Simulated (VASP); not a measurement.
# AlHO2 (Bohmite): NMR shieldings

What are the shielding tensors of AlHO2 (Bohmite)? The cell has space group Cmc2_1. The start is a cell from a database of measured crystal structures.

Method: LDA; plane waves and PAW (Al, O, H), in the first sound run; inputs show where later runs differ, in VASP 6.6.1.

Most raw output is cut from this account.

## (1) The structure

Symmetry: Cmc2_1, No. 36, orthorhombic system. Conventional cell: a = 2.876 Å, b = 12.240 Å, c = 3.709 Å, α = 90.00°, β = 90.00°, γ = 90.00°. Nearest to Al lie 6 O at 1.81 to 1.95 Å. Nearest to O lie 2 H at 0.93 to 1.81 Å and 2 Al at 1.90 Å. Nearest to O lie 4 Al at 1.81 to 1.95 Å. Nearest to H lie 1 O at 0.93 Å. Farther neighbours and most contacts between anions are not listed.

Coordinates:

```xyz
8
Lattice="1.4380 -6.1200 0.0000 1.4380 6.1200 0.0000 0.0000 0.0000 3.7090" Properties=species:S:1:pos:R:3 pbc="T T T"
Al    1.4380   -2.2448    2.7818
Al    1.4380    2.2448    0.9273
O     1.4380    5.1188    2.7239
O     1.4380   -5.1188    0.8694
O     1.4380    2.5692    2.7124
O     1.4380   -2.5692    0.8579
H     1.4380    5.8728    3.2654
H     1.4380   -5.8728    1.4109
```

## (2) Ground state

The next steps need an insulator, so the gap is checked first.

INCAR

```
SYSTEM = AlHO2
PREC = Accurate
ENCUT = 520
EDIFF = 1E-07
NELM = 100
ISMEAR = 0
SIGMA = 0.01
LREAL = .FALSE.
ALGO = Normal
GGA = CA
NBANDS = 24
LORBIT = 11
LWAVE = .FALSE.
LCHARG = .FALSE.
KPAR = 4
```

POSCAR

```
AlHO2
1.0
    1.4380000000     -6.1200000000      0.0000000000
    1.4380000000      6.1200000000      0.0000000000
    0.0000000000      0.0000000000      3.7090000000
Al O H
2 4 2
Direct
    0.6834000000      0.3166000000      0.7500000000
    0.3166000000      0.6834000000      0.2500000000
    0.0818000000      0.9182000000      0.7344000000
    0.9182000000      0.0818000000      0.2344000000
    0.2901000000      0.7099000000      0.7313000000
    0.7099000000      0.2901000000      0.2313000000
    0.0202000000      0.9798000000      0.8804000000
    0.9798000000      0.0202000000      0.3804000000
```

KPOINTS

```
Automatic mesh
0
Gamma
7 7 5
0 0 0
```

Potentials, in the order of the species: Al, O and H (PBE family, release 64).

Command:

```bash
$ mpirun -np 4 vasp_std
```

Run time: 15 s. Hardware: 4 MPI ranks of Intel Xeon 6975P-C (Granite Rapids), shared host; peak memory 0.88 GiB.

The gap is read on the k-mesh alone, so it is an upper bound where the band edges lie off the mesh. The PAW data sets were made with PBE, though LDA sets exist; this is a small mismatch.

A gap read on the k-mesh alone can miss the band edges.

Numbers from this step:

* free energy (TOTEN): -56.9719 eV
* Fermi energy: 3.229 eV
* pressure: 1.261 GPa
* gap on the k-mesh: 5.295 eV
* least direct gap on the k-mesh: 5.299 eV

The cell has a gap of 5.29 eV on this mesh. Forces of up to 3.9 eV/Å remain in these settings, so the given coordinates are far from this level's minimum.

## (3) Shielding tensors

This step: chemical shifts by linear response (GIPAW), LDA; plane waves and PAW (Al, O, H) (VASP 6.6.1).

LCHIMAG computes the induced currents by linear response. It needs tightly converged orbitals and a cutoff well above the default; LEFG adds the field gradients at no cost.

INCAR

```
SYSTEM = AlHO2
PREC = Accurate
ENCUT = 560
EDIFF = 1E-09
NELM = 100
ISMEAR = 0
SIGMA = 0.01
LREAL = .FALSE.
ALGO = Normal
GGA = CA
NBANDS = 24
LWAVE = .FALSE.
LCHARG = .FALSE.
KPAR = 4
LCHIMAG = .TRUE.
LEFG = .TRUE.
DQ = 0.001
ICHIBARE = 1
LNMR_SYM_RED = .TRUE.
```

POSCAR is that of step 2.

KPOINTS

```
Automatic mesh
0
Gamma
8 8 6
0 0 0
```

Command:

```bash
$ mpirun -np 4 vasp_std
```

It took 13 min on 4 MPI ranks; peak memory 3.2 GiB; 51 min of CPU time.

The atoms bear forces, and field gradients depend strongly on their positions.

Numbers from this step:

```yaml
free_energy_toten: -56.9766 eV
fermi_energy: 3.133 eV
pressure: 1.237 GPa
least_direct_gap_on_the_k_mesh: 5.300 eV
```

Valence and core; the G = 0 term is that of a spherical sample. NMR shielding, by row:

```csv
atom,isotropic shielding (ppm),span (ppm),skew,isotropic shielding without the G = 0 term (ppm)
Al1,542.8,11.43,0.3645,532.8
Al2,542.8,11.43,0.3645,532.8
O3,225.7,28.2,0.1414,215.8
O4,225.7,28.2,0.1414,215.8
O5,164.9,25.15,0.1454,155
O6,164.9,25.15,0.1454,155
H7,26.11,29.7,0.9172,16.2
H8,26.11,29.7,0.9172,16.2
```

Ordered as |Vzz| ≥ |Vxx| ≥ |Vyy|, the program's way. Electric field gradients, by row:

```csv
atom,Vxx (V/Å²),Vyy (V/Å²),Vzz (V/Å²),asymmetry
Al1,-6.945,-0.752,7.696,0.805
Al2,-6.945,-0.752,7.696,0.805
O3,-68.24,-16.46,84.7,0.611
O4,-68.24,-16.46,84.7,0.611
O5,-12.34,-6.318,18.66,0.323
O6,-12.34,-6.318,18.66,0.323
H7,-26.91,-25.94,52.84,0.018
H8,-26.91,-25.94,52.84,0.018
```

## (4) Outcome

```json
{
 "Al, isotropic shielding": "542.8 ppm",
 "O, isotropic shielding": "164.9, 225.7 ppm",
 "H, isotropic shielding": "26.1 ppm"
}
```

**Reading.** At LDA the isotropic shieldings are Al 542.8 ppm; O 164.9, 225.7 ppm; H 26.1 ppm. The widest tensor is that of H7, with a span (largest less smallest principal value) of 29.7 ppm. The largest field gradient is Vzz = 84.7 V/Å² at O3. Shifts were not obtained, since a shift is the shielding of a reference compound, computed alike, less these values; differences between sites of one element need no reference, and the more shielded site has the lower shift. The G = 0 term is the part set by the sample's shape, taken here for a sphere. No finer mesh was run, so convergence in it isn't shown. VASP's guide advises NLSPLINE for shieldings, which this input doesn't set; the effect wasn't tested. Where the functional isn't the one that the data sets were made with, the shieldings hold that mismatch too. The cell has space group Cmc2_1. The atoms weren't relaxed and carry forces of up to 3.9 eV/Å at LDA in the first shielding run, so the numbers belong to the given coordinates, and a relaxation would change them. So large a force or stress means that the given cell is far from the equilibrium of this level, whether by faulty coordinates, another magnetic state or phase, or the functional; the values can't be taken for those of the compound at rest.

[Lines on the potential files, build, host, timing and source positions are cut from VASP's logs without a mark.]

[Logs are printed without paths, hosts, clocks, repeated set-up lines and the standing remarks that a program may print on its own settings, such as how far it seeks lower states.]

[Hosts, paths, dates, database ids (printed as entryN), source tags and the programs' standing remarks are cut or masked in the printed files.]
